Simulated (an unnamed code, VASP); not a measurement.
**GdS (Fm-3m) in two plane-wave programs**

Wanted: the spread between two codes on one cell, functional and k mesh. The cell is taken from a series of runs on this material, whose earlier steps may have relaxed, scaled, displaced or heated it; both programs get it as it stands.

Calculated with the unnamed code; plane waves, with VASP 6.6.1 beside it; PBEsol.

**1. Set-up**

Symmetry: Fm-3m, No. 225, cubic system. Conventional cell: a = 5.591 Å, b = 5.591 Å, c = 5.591 Å, α = 90.00°, β = 90.00°, γ = 90.00°. Gd has 6 S at 2.80 Å nearest. Nearest to S lie 6 Gd at 2.80 Å. Farther neighbours and most contacts between anions are not listed.

**2. The unnamed code: relaxation of cell and atoms, PBEsol**

The unnamed code runs on its default PAW (the set named soft_2) files.

The relaxed volume is the usual yardstick between codes: in a stiff, nearly cubic crystal its relative difference is about their pressure difference at one cell divided by the bulk modulus.

The input, input.yaml:

```yaml
crystal:
  lattice:
    - [0.0, 2.7955984, 2.7955984]
    - [2.7955984, 0.0, 2.7955984]
    - [2.7955984, 2.7955984, 0.0]
  atoms:
    - { symbol: Gd, position: [0.0, 0.0, 0.0], spin: 7.0 }
    - { symbol: S, position: [0.5, 0.5, 0.5] }
magnetization:
  spin_polarized: true
basis:
  ecutwfc: 420
  xc_grid: 2
hamiltonian:
  xc: pbesol
kpoints:
  mp_grid: { grid: [12, 12, 12] }
scf:
  occupations: { method: fermi_dirac, width: 0.05 }
  max_iter: 150
output:
  forces: true
  stress: true
relax:
  f_tol: 0.01
  max_steps: 60
  cell: {}
checkpoint:
  write: "../pbesol.run"
  compress: false
  write_wavefunctions: false
  write_every: 100000
```

Run with:

```bash
dft run input.yaml --threads 1 --pin off --max-ram 2355MiB --backend cpu --events-out ev --progress --plain --runs-dir out
```

Numbers of over 12 decimals in the logs are rounded to 6 here.

The log of the run:

```text
Engine: dft, aarch64-unknown-linux-gnu
Pseudopotentials: kind: paw
Pseudopotential: Gd, paw, valence charge 18, recommended cutoff 420 eV (normal), Gd.paw
Pseudopotential: S, paw, valence charge 6, recommended cutoff 420 eV (normal), S.paw
Functional definition: PBEsol
  exchange = pbesol_x
  correlation = pbesol_c
Crystal: 2 atoms, lattice volume = 43.697 Å³
Basis set: ecut = 420 eV, 869 PW (Γ), exchange–correlation on 54×54×54 points (8 copies of the dense FFT grid, shifted against one another)
Bands: 20, of which v1, the nominal top of the filled ones, is band 12 counted from 1 (11 counted from 0)
Symmetry: 48 space group operations
Space group: Fm-3m (ITA 225), of the structure as read, at distance tolerance 3.5e-5 Å
Magnetic group: BNS 225.116 (UNI 1618), of the structure as read, at distance tolerance 3.5e-5 Å
k-points: 72 of 1728
Non-local potential: Gd, projectors of the file, l = 0: 3, l = 1: 2, l = 2: 2, l = 3: 3
Non-local potential: S, projectors of the file, l = 0: 2, l = 1: 2, l = 2: 2
PAW form: soft (Blöchl's): semilocal exchange-correlation on the pseudo side does not see the compensation charge
PAW frozen core: Gd, regenerated for the run's functional, and the local potential with it (the file was generated under x = pbe(κ = 0.804, μ = 0.219515), c = pbe(β = 0.066725))
PAW frozen core: S, regenerated for the run's functional, and the local potential with it (the file was generated under x = pbe(κ = 0.804, μ = 0.219515), c = pbe(β = 0.066725))
PAW one-centre angular grid: Gd, 590 points (default); XC on 64 Gauss nodes
PAW one-centre angular grid: S, 110 points (default); XC on 64 Gauss nodes
Initial density: superposition of atomic densities (chi_scale 0.1, normalization cell, long waves kept (reshape's long-wave potential 0.00 eV rms))
Starting moments: Σ|m| = 7 μB on 1 of 2 sites
Initial wavefunctions: pseudopotential atomic-orbital guess
Functional: x = pbesol(κ = 0.804, μ = 0.123457), c = pbesol(β = 0.046)
iter 1 solved again at ethr=2.90e-3 eV; its pass at ethr=3.10e-3 eV (dr2=6.95e-1 eV) is discarded
SCF iter   1: F=—  HF=-10117.384852 eV  |F-HF|=—  |Δ(HF+E_count)|=         —  Δρ=2.43e-2 (↑2.43e-2 ↓1.62e-2)  dr2=6.96e-1  dr2_m=5.88e-2  M=6.702 μB ∫|m|=6.791 μB  β_m=0.30  ethr=2.90e-3  ⟨swp⟩=1.0  Hψ=18377  notcnv=0
Mixer restart at iter 1: flushing history
preconditioner: auto → Kerker (q_TF=auto, 2.469 Å⁻¹)  [metal: Δε(μ)=0.024 eV  Ē_g=11.903 eV  σ=0.050 eV  W_gap=0.12  n_scr=14 (ndim 8)  ℏωp=26.3 eV  f_vac=0.000  D(μ)=3.11/eV (n_scr^D=26)]
spin=Collinear: Kerker preconditioning applied to the charge; magnetization (m = ρ↑ − ρ↓) channel mixes plain (no charge-response kernel on spin).
SCF iter   2: F=—  HF=-10117.244239 eV  |F-HF|=—  |Δ(HF+E_count)|=   1.41e-1  Δρ=1.42e-2 (↑1.42e-2 ↓1.33e-2)  dr2=2.37e-1  dr2_m=3.10e-2  M=6.706 μB ∫|m|=6.793 μB  β_m=0.45  ethr=2.90e-3  ⟨swp⟩=2.9  Hψ=4806  notcnv=0  defer=1
SCF iter   3: F=—  HF=-10117.204510 eV  |F-HF|=—  |Δ(HF+E_count)|=   3.97e-2  Δρ=7.60e-3 (↑5.77e-3 ↓7.60e-3)  dr2=3.09e-2  dr2_m=1.02e-2  M=6.704 μB ∫|m|=6.793 μB  β_m=0.58  ethr=9.87e-4  ⟨swp⟩=2.7  Hψ=4997  notcnv=0  defer=20
SCF iter   4: F=—  HF=-10117.224954 eV  |F-HF|=—  |Δ(HF+E_count)|=   2.04e-2  Δρ=4.68e-3 (↑1.31e-3 ↓4.68e-3)  dr2=9.92e-3  dr2_m=2.29e-3  M=6.722 μB ∫|m|=6.815 μB  β_m=0.79  ethr=1.29e-4  ⟨swp⟩=2.6  Hψ=5621  notcnv=0  defer=20
SCF iter   5: F=—  HF=-10117.248722 eV  |F-HF|=—  |Δ(HF+E_count)|=   2.38e-2  Δρ=2.15e-3 (↑7.47e-4 ↓2.15e-3)  dr2=3.27e-3  dr2_m=5.35e-4  M=6.783 μB ∫|m|=6.866 μB  β_m=0.89  ethr=4.13e-5  ⟨swp⟩=2.5  Hψ=5928  notcnv=0  defer=20
SCF iter   6: F=—  HF=-10117.249428 eV  |F-HF|=—  |Δ(HF+E_count)|=   7.06e-4  Δρ=3.68e-4 (↑3.68e-4 ↓2.51e-4)  dr2=1.56e-4  dr2_m=5.08e-6  M=6.805 μB ∫|m|=6.882 μB  β_m=0.95  ethr=1.36e-5  ⟨swp⟩=2.0  Hψ=6039  notcnv=0  defer=18
SCF iter   7: F=—  HF=-10117.249430 eV  |F-HF|=—  |Δ(HF+E_count)|=   1.81e-6  Δρ=1.58e-4 (↑6.08e-5 ↓1.58e-4)  dr2=1.28e-5  dr2_m=3.50e-6  M=6.803 μB ∫|m|=6.880 μB  β_m=0.97  ethr=6.50e-7  ⟨swp⟩=2.0  Hψ=4975  notcnv=0  defer=18
SCF iter   8: F=—  HF=-10117.249451 eV  |F-HF|=—  |Δ(HF+E_count)|=   2.03e-5  Δρ=2.06e-5 (↑1.55e-5 ↓2.06e-5)  dr2=5.68e-7  dr2_m=2.73e-8  M=6.805 μB ∫|m|=6.882 μB  β_m=0.99  ethr=5.35e-8  ⟨swp⟩=2.0  Hψ=4779  notcnv=0  defer=18
SCF iter   9: F=—  HF=-10117.249451 eV  |F-HF|=—  |Δ(HF+E_count)|=   1.46e-7  Δρ=3.31e-6 (↑3.31e-6 ↓2.98e-6)  dr2=1.73e-8  dr2_m=2.18e-10  M=6.806 μB ∫|m|=6.883 μB  β_m=0.99  ethr=2.37e-9  ⟨swp⟩=2.0  Hψ=4630  notcnv=0  defer=18
SCF iter  10: F=-10117.249451 eV  HF=-10117.249451 eV  |F-HF|=4.53e-9  |Δ(HF+E_count)|=   7.98e-9  Δρ=2.19e-6 (↑7.44e-7 ↓2.19e-6)  dr2=2.96e-9  dr2_m=2.88e-10  M=6.806 μB ∫|m|=6.883 μB  ethr=7.20e-11  ⟨swp⟩=2.3  Hψ=9719  notcnv=0
SCF 1 converged in 10 iterations: F = -10117.249451 eV  dr2 = 2.96e-9
[...]
SCF iter   4: F=—  HF=-10117.265182 eV  |F-HF|=—  |Δ(HF+E_count)|=   9.70e-6  Δρ=1.57e-4 (↑1.57e-4 ↓1.41e-4)  dr2=4.90e-6  dr2_m=5.92e-6  M=6.804 μB ∫|m|=6.882 μB  β_m=0.76  ethr=2.53e-6  ⟨swp⟩=2.4  Hψ=5135  notcnv=0
SCF iter   5: F=—  HF=-10117.265205 eV  |F-HF|=—  |Δ(HF+E_count)|=   2.36e-5  Δρ=5.19e-5 (↑5.19e-5 ↓5.09e-5)  dr2=7.26e-7  dr2_m=7.42e-7  M=6.807 μB ∫|m|=6.884 μB  β_m=0.88  ethr=2.04e-8  ⟨swp⟩=2.0  Hψ=4740  notcnv=0
SCF iter   6: F=—  HF=-10117.265209 eV  |F-HF|=—  |Δ(HF+E_count)|=   4.15e-6  Δρ=3.65e-5 (↑1.97e-5 ↓3.65e-5)  dr2=7.16e-7  dr2_m=1.56e-7  M=6.808 μB ∫|m|=6.885 μB  β_m=0.94  ethr=3.02e-9  ⟨swp⟩=2.0  Hψ=4640  notcnv=0
SCF iter   7: F=—  HF=-10117.265210 eV  |F-HF|=—  |Δ(HF+E_count)|=   9.23e-7  Δρ=9.91e-6 (↑4.49e-6 ↓9.91e-6)  dr2=5.54e-8  dr2_m=1.42e-8  M=6.809 μB ∫|m|=6.886 μB  β_m=0.97  ethr=2.98e-9  ⟨swp⟩=2.0  Hψ=4715  notcnv=0
SCF iter   8: F=—  HF=-10117.265210 eV  |F-HF|=—  |Δ(HF+E_count)|=   8.54e-8  Δρ=1.58e-6 (↑1.02e-6 ↓1.58e-6)  dr2=2.61e-9  dr2_m=1.76e-10  M=6.809 μB ∫|m|=6.886 μB  β_m=0.99  ethr=2.31e-10  ⟨swp⟩=2.1  Hψ=4745  notcnv=0
SCF iter   9: F=—  HF=-10117.265210 eV  |F-HF|=—  |Δ(HF+E_count)|=   2.10e-9  Δρ=3.15e-7 (↑3.12e-7 ↓3.15e-7)  dr2=8.29e-11  dr2_m=2.10e-11  M=6.809 μB ∫|m|=6.886 μB  β_m=0.99  ethr=1.09e-11  ⟨swp⟩=2.0  Hψ=4721  notcnv=0
SCF iter  10: F=—  HF=-10117.265210 eV  |F-HF|=—  |Δ(HF+E_count)|=  3.09e-11  Δρ=1.50e-7 (↑1.06e-7 ↓1.50e-7)  dr2=5.15e-12  dr2_m=4.86e-12  M=6.809 μB ∫|m|=6.886 μB  β_m=1.00  ethr=1.00e-12  ⟨swp⟩=2.2  Hψ=4444  notcnv=0
SCF iter  11: F=—  HF=-10117.265210 eV  |F-HF|=—  |Δ(HF+E_count)|=  4.91e-11  Δρ=5.95e-8 (↑2.13e-8 ↓5.95e-8)  dr2=9.12e-13  dr2_m=4.71e-13  M=6.809 μB ∫|m|=6.886 μB  β_m=1.00  ethr=1.00e-12  ⟨swp⟩=1.3  Hψ=3293  notcnv=0
SCF iter  12: F=-10117.265210 eV  HF=-10117.265210 eV  |F-HF|=1.82e-12  |Δ(HF+E_count)|=  5.46e-12  Δρ=5.97e-8 (↑1.15e-8 ↓5.97e-8)  dr2=1.66e-12  dr2_m=2.98e-13  M=6.809 μB ∫|m|=6.886 μB  ethr=1.00e-12  ⟨swp⟩=4.0  Hψ=11218  notcnv=0
SCF 3 converged in 12 iterations: F = -10117.265210 eV  dr2 = 1.66e-12
relax step   3: F+E_penalty+E_count = -10117.26521037 eV  Δ(F+E_penalty+E_count) = -1.576e-2 eV  max|allowed force component| = 1.479e-30 eV/Å  Δτ_max = 0.0000 Å  P = -0.249 GPa  Ω = 42.255 Å³  energy of the carried Pulay correction = +2.314e-4 eV  (12 SCF iters, accepted)
[...]
relax step   4: F+E_penalty+E_count = -10117.26531818 eV  Δ(F+E_penalty+E_count) = -1.078e-4 eV  max|allowed force component| = 6.771e-30 eV/Å  Δτ_max = 0.0000 Å  P = +0.017 GPa  Ω = 42.134 Å³  energy of the carried Pulay correction = +2.512e-4 eV  (5 SCF iters, dr2 threshold 1.55e-7 eV, accepted)
[...]
relax step   5: F+E_penalty+E_count = -10117.26507826 eV  Δ(F+E_penalty+E_count) = +2.399e-4 eV  max|allowed force component| = 8.677e-30 eV/Å  Δτ_max = 0.0000 Å  P = +0.015 GPa  Ω = 42.134 Å³  stress off target by 1.51e-2 GPa  SCF on the basis re-selected at this cell (its energy is not comparable with the rows above)  (7 SCF iters)
basis re-selected at this cell: Δ(F+E_penalty+E_count) = +2.399e-4 eV, ΔP = -0.002 GPa vs the last step (what re-selecting the basis moved, of the pressure what is left beyond the Pulay correction that the steps carried, after the strain that the cell walked since its last selection, with what the two solves' SCF thresholds leave and, on support functions, any second-order correction that the steps lacked; it is no m [...]
SCF converged after 7 iterations
Magnetization: 6.8094 μB (15.4047 up, 8.5953 down)
Absolute magnetization: 6.8864 μB (∫|ρ↑−ρ↓|, with the PAW one-centre terms)
Spin contamination: 0.0828 ħ² per cell (⟨S²⟩ above its minimum at these occupations)
Per-site moments (μB) at R_I (Å): [(6.769494, 1.139268), (-0.029620, 1.139268)]
Free energy (F): -10117.265078 eV
Harris-Foulkes:  -10117.265078 eV  (|F-HF|=3.64e-12)
Internal energy: -10117.251706 eV  (E = F + TS)
E sigma→0 (E₀):  -10117.258392 eV
Entropy (-TS):   -0.013372 eV (-6.686 meV/atom)
Fermi energy:    13.997275 eV
--- Per-component energies (eV) ---
  E_band       = 30.569725
  E_kinetic    = 512.633018
  E_local      = -2117.975121  (includes V_loc(G=0)·N_el)
  E_nonlocal   = 325.222627
  E_hartree    = 883.405554
  E_xc         = -329.338493
  E_vxc        = -341.993905  (∫ρ·V_xc dr)
  E_paw        = -6933.729133  (= ΣΔE_a)
  E_vpaw       = -114.127908  (= ΣTr[D̂ρ^β])
  E_aug_tail   = 0.000002  (compensation charges beyond the density's cutoff)
  E_ewald      = -2458.193280
  E_core_change = 0.723120  (= ΣΔE_core)
  E_smearing   = -0.013372  (= −TS)
  E_closure    = -0.000000  (closes the sum)
  Σ components = -10117.265078   (vs F -10117.265078, Δ=0.00e0)
--- Forces (eV/Å), atoms counted from 1 ---
  atom   1  Gd    -0.00000000     0.00000000     0.00000000
  atom   2  S      0.00000000    -0.00000000     0.00000000
  max |Σ_I F_I| component: 7.89e-30 eV/Å
--- Stress (GPa, compression-positive) ---
        0.015120       0.000000      -0.000000
        0.000000       0.015120      -0.000000
       -0.000000       0.000000       0.015120
  P = ⅓ Tr σ = 0.0151 GPa (0.151 kbar)
--- Relaxed structure (4 steps of the walk, 3 accepted, 1 SCFs on fresh bases) ---
  F+E_penalty+E_count = -10117.26507826 eV   max|allowed force component| = 8.677e-30 eV/Å   (the final SCF, on the basis selected at the relaxed cell)
  cell:  # Å, volume = 42.1343 Å³
    - [0, 2.761862, 2.761862]
    - [2.761862, 0, 2.761862]
    - [2.761862, 2.761862, 0]
  atoms:
    - { symbol: Gd, position: [0, 0, 0] }
    - { symbol: S, position: [0.500000, 0.500000, 0.500000] }
```

The job ended after 32 s (1 thread of Arm Neoverse V2, shared host).

In the SCF lines HF is the Harris–Foulkes energy and dr2 the Hartree energy of the density residual, in eV; the loop may stop once dr2 is under the threshold and the program's other checks hold. Hψ counts applications of the Hamiltonian.

[end of part 1 of 2]

[Lines on the potential files, build, host, timing and source positions are cut from VASP's logs without a mark.]

[Logs are printed without paths, hosts, clocks, repeated set-up lines and the standing remarks that a program may print on its own settings, such as how far it seeks lower states.]

[Hosts, paths, dates, database ids (printed as entryN), source tags and the programs' standing remarks are cut or masked in the printed files.]

[VASP runs that did not converge can be left out without a line of their own.]
